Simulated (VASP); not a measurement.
# LiRh (P-6m2) in VASP: a series of runs

Runs on LiRh. Level: PBEsol. Tasks: single point, relaxation of cell and atoms.

Everything below comes from runs of VASP 6.6.1. Logs are shortened: lines on timing, memory, paths and dates and some standing lists are left out, and cuts for length are marked.

## 1. Starting point

The structure is hexagonal, space group P-6m2 (No. 187). Conventional cell: a = 2.524 Å, b = 2.524 Å, c = 3.901 Å, α = 90.00°, β = 90.00°, γ = 120.00°. Li (site symmetry -6m2) has 6 Rh at 2.43 Å and 6 Li at 2.52 Å as nearest neighbours. Rh (site symmetry -6m2) has 6 Li at 2.43 Å and 6 Rh at 2.52 Å as nearest neighbours.

The cell comes from a database or a generator and needn't be the stable form of this composition.

## 2. Single point, PBEsol

The input, INCAR:

```
PREC     = Accurate       # precision mode
ENCUT    = 520            # plane-wave cutoff, eV
EDIFF    = 1E-7           # SCF threshold, eV
ISMEAR   = 0              # smearing method
SIGMA    = 0.1            # smearing width, eV
LREAL    = F              # projectors in reciprocal space
LASPH    = T              # aspherical terms in the spheres
NELM     = 100            # most SCF steps
ALGO     = Normal         # electronic algorithm
ISIF     = 2              # what is computed and relaxed
LWAVE    = F              # write WAVECAR
LCHARG   = T              # write CHGCAR
GGA      = PS             # functional
LELF     = T              # ELF
LVHAR    = T            
NBANDS   = 16             # bands
```

The input, KPOINTS:

```
Automatic mesh
0
Gamma
  21 21 10
```

The input, POSCAR:

```
LiRh
1.0
    2.5244528596      0.0000000000      0.0000000000
   -1.2622264298      2.1862403070      0.0000000000
    0.0000000000      0.0000000000      3.9009275508
Li Rh
1 1
Direct
    0.0000000000      0.0000000000      0.5000000000
    0.6666666667      0.3333333333      0.0000000000
```

Potentials or basis: VASP PAW PBE potentials, release 64 (Li_sv, Rh_pv).

On the command line:

```console
$ cat potpaw_PBE.64/Li_sv/POTCAR potpaw_PBE.64/Rh_pv/POTCAR > POTCAR
$ mpirun -np 1 vasp_std > vasp.out
```

OUTCAR:

```text
PREC = Accurate
   ENCUT = 520
   EDIFF = 1E-7
   ISMEAR = 0
   LREAL = F
   LASPH = T
   NELM = 100
   ISIF = 2
   GGA = PS

 ion  position               nearest neighbor table
   1  0.000  0.000  0.500-   2 2.43   2 2.43   2 2.43   2 2.43   2 2.43   2 2.43
   2  0.667  0.333  0.000-   1 2.43   1 2.43   1 2.43   1 2.43   1 2.43   1 2.43

  LATTYP: Found a hexagonal cell.
 ALAT       =     2.5244528596
 C/A-ratio  =     1.5452566428

  Lattice vectors:

 A1 = (   2.5244528596,   0.0000000000,   0.0000000000)
 A2 = (  -1.2622264298,   2.1862403070,   0.0000000000)
 A3 = (   0.0000000000,   0.0000000000,   3.9009275508)

Analysis of symmetry for initial positions (statically):
=====================================================================
 Subroutine PRICEL returns:
 Original cell was already a primitive cell.

 Routine SETGRP: Setting up the symmetry group for a
 hexagonal supercell.

 Subroutine GETGRP returns: Found 12 space group operations
 (whereof 12 operations were pure point group operations)
 out of a pool of 24 trial point group operations.

The static configuration has the point symmetry D_3h.

Analysis of symmetry for dynamics (positions and initial velocities):
=====================================================================
 Subroutine PRICEL returns:
 Original cell was already a primitive cell.

 Routine SETGRP: Setting up the symmetry group for a
 hexagonal supercell.

 Subroutine GETGRP returns: Found 12 space group operations
 (whereof 12 operations were pure point group operations)
 out of a pool of 24 trial point group operations.

The dynamic configuration has the point symmetry D_3h.

 Subroutine INISYM returns: Found 12 space group operations
 (whereof 12 operations are pure point group operations),
 and found     1 'primitive' translations

----------------------------------------------------------------------------------------

                                     Primitive cell

  volume of cell :      21.5295

  direct lattice vectors                    reciprocal lattice vectors
     2.524452860  0.000000000  0.000000000     0.396125440  0.228703129  0.000000000
    -1.262226430  2.186240307  0.000000000     0.000000000  0.457406259  0.000000000
     0.000000000  0.000000000  3.900927551     0.000000000  0.000000000  0.256349288

  length of vectors
     2.524452860  2.524452860  3.900927551     0.457406259  0.457406259  0.256349288

  position of ions in fractional coordinates (direct lattice)
     0.000000000  0.000000000  0.500000000
     0.666666667  0.333333333  0.000000000

  ion indices of the primitive-cell ions
   primitive index   ion index
                 1           1
                 2           2

----------------------------------------------------------------------------------------

 KPOINTS: Automatic mesh

Automatic generation of k-mesh.
 Grid dimensions read from file:
 generate k-points for:   21   21   10

 Generating k-lattice:

  Cartesian coordinates                     Fractional coordinates (reciprocal lattice)
     0.018863116  0.010890625  0.000000000     0.047619048  0.000000000  0.000000000
     0.000000000  0.021781250  0.000000000     0.000000000  0.047619048  0.000000000
     0.000000000  0.000000000  0.025634929     0.000000000  0.000000000  0.100000000

  Length of vectors
     0.021781250  0.021781250  0.025634929

  Shift w.r.t. Gamma in fractional coordinates (k-lattice)
     0.000000000  0.000000000  0.000000000

 Subroutine IBZKPT returns following result:
 ===========================================

 Found    288 irreducible k-points:

 Following reciprocal coordinates:
            Coordinates               Weight
  0.000000  0.000000  0.000000      1.000000
  0.047619 -0.000000  0.000000      6.000000
  0.095238 -0.000000  0.000000      6.000000
  0.142857  0.000000  0.000000      6.000000
  0.190476 -0.000000  0.000000      6.000000
  0.238095 -0.000000  0.000000      6.000000
[... 16 lines left out ...]
  0.142857  0.095238  0.000000     12.000000
  0.190476  0.095238  0.000000     12.000000
 [... further k-points ...]
   k-points           NKPTS =    288   k-points in BZ     NKDIM =    288   number of bands    NBANDS=     16
   number of dos      NEDOS =    301   number of ions     NIONS =      2
   total plane-waves  NPLWV =  12000
   dimension x,y,z NGX =    20 NGY =   20 NGZ =   30
   dimension x,y,z NGXF=    40 NGYF=   40 NGZF=   60
   ions per type =               1   1
   NGX,Y,Z   is equivalent  to a cutoff of  13.17, 13.17, 12.79 a.u.
   NGXF,Y,Z  is equivalent  to a cutoff of  26.34, 26.34, 25.57 a.u.
 SYSTEM =  unknown system
   PREC   = accura    normal or accurate (medium, high low for compatibility)
   ISTART =      0    job   : 0-new  1-cont  2-samecut
   ICHARG =      2    charge: 1-file 2-atom 10-const
   ISPIN  =      1    spin polarized calculation?
   LNONCOLLINEAR =      F non collinear calculations
   LSORBIT =      F    spin-orbit coupling
   LASPH  =      T    aspherical Exc in radial PAW
   ENCUT  =  520.0 eV  38.22 Ry    6.18 a.u.   4.69  4.69  7.25*2*pi/ulx,y,z
   NELM   =    100;   NELMIN=  2; NELMDL= -5     # of ELM steps
   EDIFF  = 0.1E-06   stopping-criterion for ELM
   LREAL  =      F    real-space projection
   EDIFFG = 0.1E-05   stopping-criterion for IOM
   NSW    =      0    number of steps for IOM
   IBRION =     -1    ionic relax: 0-MD 1-quasi-New 2-CG
   NFREE  =      0    steps in history (QN), initial steepest desc. (CG)
   ISIF   =      2    stress and relaxation
   ISYM   =      2    0-nonsym 1-usesym 2-fastsym
   POTIM  = 0.5000    time-step for ionic-motion
   TEBEG  =    0.0;   TEEND  =   0.0 temperature during run
   PSTRESS=    0.0 pullay stress
   NELECT =      18.0000    total number of electrons
   NUPDOWN=      -1.0000    fix difference up-down
   EMIN   =  10.00;   EMAX   =-10.00  energy-range for DOS
   EFERMI =   0.00;   METHOD = LEGACY
   ISMEAR =     0;   SIGMA  =   0.10  broadening in eV -4-tet -1-fermi 0-gaus
   EFERMI_NEDOS =   21; number of points for ismear=-14 and -15
   IALGO  =     38    algorithm
   IMIX   =      4    mixing-type and parameters
     AMIX     =   0.40;   BMIX     =  1.00
     AMIX_MAG =   1.60;   BMIX_MAG =  1.00
  volume/ion in A,a.u.               =      10.76        72.64
  Fermi-wavevector in a.u.,A,eV,Ry     =   1.542250  2.914429 32.361915  2.378534
  Thomas-Fermi vector in A             =   2.648081
   LORBIT       =      0    0 simple, 1 ext, 2 COOP (PROOUT), +10 PAW based schemes
   GGA     = PS    functional components
   LHFCALC =     F    Hartree Fock is set to
   AEXX    =    0.0000 exact exchange contribution
   IVDW    =     0    specifies the selected vdW correction
   LEPSILON=     F    determine dielectric tensor
   LRPA    =     F    only Hartree local field effects (RPA)
 non-spin polarized calculation
 Gauss-broadening in eV      SIGMA  =   0.10
  energy-cutoff  :      520.00
  volume of cell :       21.53
 maximum number of plane-waves:       594
 NGX is ok and might be reduce to    20
   NGX =  9   NGY =  9   NGZ = 15

 number of electron      17.9999993 magnetization

 Free energy of the ion-electron system (eV)
  ---------------------------------------------------
  ext. energy  EPLUGINS =         0.00000000
  ---------------------------------------------------
  free energy    TOTEN  =       -10.02288209 eV

  energy without entropy =      -10.01758583  energy(sigma->0) =      -10.02023396

 E-fermi :   8.7770     XC(G=0): -12.4990

 val. band max:        8.7734853518   @ k =   0.1905   0.0476   0.0000
 cond. band min:       8.7825982697   @ k =   0.1905  -0.0000   0.4000
 fundamental gap:      0.0091129179
 Fermi energy:         8.7770222773

 k-point     1 :       0.0000    0.0000    0.0000
  band No.  band energies     occupation
      1     -37.1237      2.00000
      2     -36.9055      2.00000
      3     -36.9055      2.00000
      4     -35.4312      2.00000
      5       2.1227      2.00000
      6       4.5212      2.00000
[... 8 lines left out ...]
     15      28.6362      0.00000
     16      29.8978      0.00000

 k-point     2 :       0.0476   -0.0000    0.0000
  band No.  band energies     occupation
      1     -37.1201      2.00000
      2     -36.9305      2.00000
      3     -36.9111      2.00000
      4     -35.4283      2.00000
      5       2.2219      2.00000
      6       4.5520      2.00000
[... 8 lines left out ...]
     15      28.2479      0.00000
     16      29.8978      0.00000

 k-point     3 :       0.0952   -0.0000    0.0000
  band No.  band energies     occupation
      1     -37.1097      2.00000
      2     -37.0027      2.00000
      3     -36.9276      2.00000
      4     -35.4200      2.00000
      5       2.5061      2.00000
      6       4.6419      2.00000
[... 8 lines left out ...]
     15      27.7115      0.00000
     16      29.8978      0.00000

 k-point     4 :       0.1429    0.0000    0.0000
  band No.  band energies     occupation
      1     -37.1149      2.00000
      2     -37.0934      2.00000
      3     -36.9533      2.00000
      4     -35.4071      2.00000
      5       2.9275      2.00000
      6       4.7758      2.00000
[... 8 lines left out ...]
     15      28.2877      0.00000
     16      29.8978      0.00000
[... 324 lines left out ...]
 k-point    22 :       0.0952    0.0952    0.0000
  band No.  band energies     occupation
      1     -37.1712      2.00000
      2     -37.0842      2.00000
      3     -36.9744      2.00000
      4     -35.4001      2.00000
      5       3.1865      2.00000
      6       4.8688      2.00000
[... 8 lines left out ...]
     15      28.9490      0.00000
     16      29.9035      0.00000

 k-point    23 :       0.1429    0.0952    0.0000
  band No.  band energies     occupation
      1     -37.2978      2.00000
      2     -37.0643      2.00000
      3     -37.0129      2.00000
      4     -35.3850      2.00000
      5       3.6647      2.00000
      6       5.0040      2.00000
[... 8 lines left out ...]
     15      28.8903      0.00000
     16      29.7581      0.00000

 k-point    24 :       0.1905    0.0952    0.0000
  band No.  band energies     occupation
      1     -37.4380      2.00000
      2     -37.0565      2.00000
      3     -37.0418      2.00000
      4     -35.3684      2.00000
      5       3.9827      2.00000
      6       5.0572      2.00000
[... 8 lines left out ...]
     15      27.7619      0.00000
     16      29.8992      0.00000

 [... further k-points ...]
[... 5 lines left out ...]
  --------------------------------------------------------------------------------------
  -------------------------------------------------------------------------------------
  Total        4.0319412      4.0319412      4.0867685     -0.0000000      0.0000000      0.0000000
  in kB      300.0486859    300.0486859    304.1288163     -0.0000000      0.0000000      0.0000000
  external PRESSURE =     301.4087294 kB  Pullay stress =       0.0000000 kB

 VOLUME and BASIS-vectors are now :
 -----------------------------------------------------------------------------
  energy-cutoff  :      520.00
  volume of cell :       21.53
      direct lattice vectors                 reciprocal lattice vectors
     2.524452860  0.000000000  0.000000000     0.396125440  0.228703129  0.000000000
    -1.262226430  2.186240307  0.000000000     0.000000000  0.457406259  0.000000000
     0.000000000  0.000000000  3.900927551     0.000000000  0.000000000  0.256349288

 POSITION                                       TOTAL-FORCE (eV/Angst)
 -----------------------------------------------------------------------------------
      0.00000      0.00000      1.95046        -0.000000     -0.000000      0.000000
      1.26223      0.72875      0.00000         0.000000      0.000000      0.000000
 -----------------------------------------------------------------------------------
    total drift:                               -0.000000      0.000000      0.000000

  FREE ENERGIE OF THE ION-ELECTRON SYSTEM (eV)
  ---------------------------------------------------
  free  energy   TOTEN  =       -10.0228820876 eV

  energy  without entropy=      -10.0175858283  energy(sigma->0) =      -10.02023396
```

Run time: 85 s. Hardware: 1 thread of Intel Xeon Platinum 8259CL at 2.50GHz (Skylake/Cascade Lake), shared host; peak memory 0.21 GiB.

What came out:

```yaml
Free_energy: -10.0229 eV
Band_gap_on_the_k_mesh: none (metal or under the smearing width)
```

Caveat: the cutoff is under 1.25 times the usual one of these potentials, so pressure, stress and relaxed cells hold a basis-set (Pulay) error; the pressure on the cell as given is tens of GPa; the PAW data sets were made with another functional, which shifts forces and pressure a little.

## 3. Relaxation of cell and atoms, PBEsol, target pressure 30 GPa, at which the enthalpy is minimised

This run uses another cell than the first one, of 10.72 Å³/atom, 0.996 times its volume.

The input, INCAR:

```
ALGO = Normal ; EDIFF = 1E-7
EDIFFG = -0.008 ; ENCUT = 600
GGA = PS ; IBRION = 2
ISIF = 3 ; ISMEAR = 0
LASPH = T ; LCHARG = F
LREAL = F ; LWAVE = F
NELM = 100 ; NSW = 70
PREC = Accurate ; PSTRESS = 300.0
SIGMA = 0.1
```

The input, KPOINTS:

```
k-points
0
Gamma
  21 21 10
```

The input, POSCAR:

```
LiRh
1.0
    2.4978566945      0.0000000000      0.0000000000
   -1.2489283473      2.1632073525      0.0000000000
    0.0000000000      0.0000000000      3.9688574922
Li Rh
1 1
Direct
    0.0000000000      0.0000000000      0.5000000000
    0.6666666667      0.3333333333      0.0000000000
```

Potentials or basis: VASP PAW PBE potentials, release 64 (Li_sv, Rh_pv).

On the command line:

```console
$ cat potpaw_PBE.64/Li_sv/POTCAR potpaw_PBE.64/Rh_pv/POTCAR > POTCAR
$ mpirun -np 1 vasp_std > vasp.out
```

Run time: 3.2 min. Hardware: 1 thread of Intel Xeon Platinum 8259CL at 2.50GHz (Skylake/Cascade Lake), shared host; peak memory 0.23 GiB.

Results (log left out):

```
Free energy                                            : -10.0270 eV
Relaxed volume                                         : 10.77 Å³/atom
Relaxed cell                                           : a = 2.524 Å, b = 2.524 Å, c = 3.906 Å, α = 90.00°, β = 90.00°, γ = 120.00°
Space group after relaxing (to 0.05 Å)                 : P-6m2 (No. 187)
Energy change on relaxing (the enthalpy is what falls) : -15.4 meV/atom
Ionic steps                                            : 4
Pressure after relaxing                                : 30.0 GPa
Band gap on the k mesh                                 : none (metal or under the smearing width)
```

Step by step:
| step | energy change (eV) | largest force (eV/Å) | pressure (GPa) | volume (Å³) |
| --- | --- | --- | --- | --- |
| 1 | 0.0000 | 0.0000 | 33.53 | 21.45 |
| 2 | -0.1336 | 0.0000 | 22.55 | 22.18 |
| 3 | -0.0716 | 0.0000 | 28.25 | 21.78 |
| 4 | -0.0308 | 0.0000 | 29.97 | 21.54 |

Final structure:
```
Li Rh
1.0
     2.52377    0.00000    0.00000
    -1.26188    2.18565    0.00000
     0.00000    0.00000    3.90556
Li Rh
1 1
Direct
  0.00000 0.00000 0.50000
  0.66667 0.33333 0.00000
```

Levels at points of the mesh, in eV from the Fermi level:
```
           k point  band 7  band 8  band 9  band 10  band 11  band 12
(0.00, 0.00, 0.00)   -2.56   -2.56    0.41     0.41     1.30    10.32
(0.00, 0.00, 0.50)   -2.54   -2.54   -1.84     0.34     0.34    14.30
```

Caveat: the cutoff is under 1.25 times the usual one of these potentials, so pressure, stress and relaxed cells hold a basis-set (Pulay) error; the pressure on the cell as given is tens of GPa; the cell is relaxed towards a set pressure, so the enthalpy falls and the energy may rise; the PAW data sets were made with another functional, which shifts forces and pressure a little.

## 4. Single point, PBEsol

This run uses another cell than the first one, of 13.28 Å³/atom, 1.234 times its volume.

The input, INCAR:

```
SYSTEM = LiRh
PREC = Accurate
ENCUT = 520
EDIFF = 1E-6
ISMEAR = 0
SIGMA = 0.1
LREAL = .False.
LASPH = .True.
NELM = 100
ALGO = Normal
ISIF = 2
LWAVE = .False.
LCHARG = .False.
GGA = PS
NBANDS = 16
```

The input, KPOINTS:

```
Automatic mesh
0
Gamma
  18 18 10
  0 0 0
```

The input, POSCAR:

```
LiRh
1.0
    2.6425166001      0.0000000000      0.0000000000
   -1.3212583000      2.2884865057      0.0000000000
    0.0000000000      0.0000000000      4.3921064448
Li Rh
1 1
Direct
    0.0000000000      0.0000000000      0.5000000000
    0.6666666667      0.3333333333      0.0000000000
```

On the command line:

```console
$ cat potpaw_PBE.64/Li_sv/POTCAR potpaw_PBE.64/Rh_pv/POTCAR > POTCAR
$ mpirun -np 1 vasp_std > vasp.out
```

Run time: 58 s. Hardware: 1 thread of Intel Xeon Platinum 8259CL at 2.50GHz (Skylake/Cascade Lake), shared host; peak memory 0.21 GiB.

The run converged. Its results:

| Property | Result |
| --- | --- |
| Free energy | -10.3738 eV |
| Band gap on the k mesh | none (metal or under the smearing width) |

Levels at points of the mesh, in eV from the Fermi level:
```
           k point  band 7  band 8  band 9  band 10  band 11  band 12
(0.00, 0.00, 0.00)   -2.11   -2.11    0.30     0.30     0.59     7.30
(0.50, 0.00, 0.00)   -1.94   -0.41    1.56     1.57     4.86     7.93
(0.00, 0.00, 0.50)   -2.10   -2.10   -2.06     0.27     0.27    11.75
(0.50, 0.00, 0.50)   -0.73   -0.49    1.57     1.79     2.39     8.35
```

Caveat: the cutoff is under 1.25 times the usual one of these potentials, so pressure, stress and relaxed cells hold a basis-set (Pulay) error; the PAW data sets were made with another functional, which shifts forces and pressure a little.

## 5. Overview

```csv
task,cell,k mesh,cutoff (eV),target pressure,gap on the mesh (eV)
single point,"P-6m2, 10.76 Å³/atom",21 × 21 × 10,520,-,none
relaxation of cell and atoms,relaxed to 30 GPa,21 × 21 × 10,600,30 GPa,none
single point,"P-6m2, 13.28 Å³/atom",18 × 18 × 10,520,-,none
```

Alike in all rows: level PBEsol; potentials or basis VASP PAW PBE potentials, release 64 (Li_sv, Rh_pv); no spin polarisation; smearing gaussian 0.1 eV.

Caveats: the cutoff is under 1.25 times the usual one of these potentials, so pressure, stress and relaxed cells hold a basis-set (Pulay) error; the PAW data sets were made with another functional, which shifts forces and pressure a little; the pressure on the cell as given is tens of GPa (some runs); the cell is relaxed towards a set pressure, so the enthalpy falls and the energy may rise (some runs).

Total energies depend on the potentials used, so only differences within one code and one set of settings carry meaning.
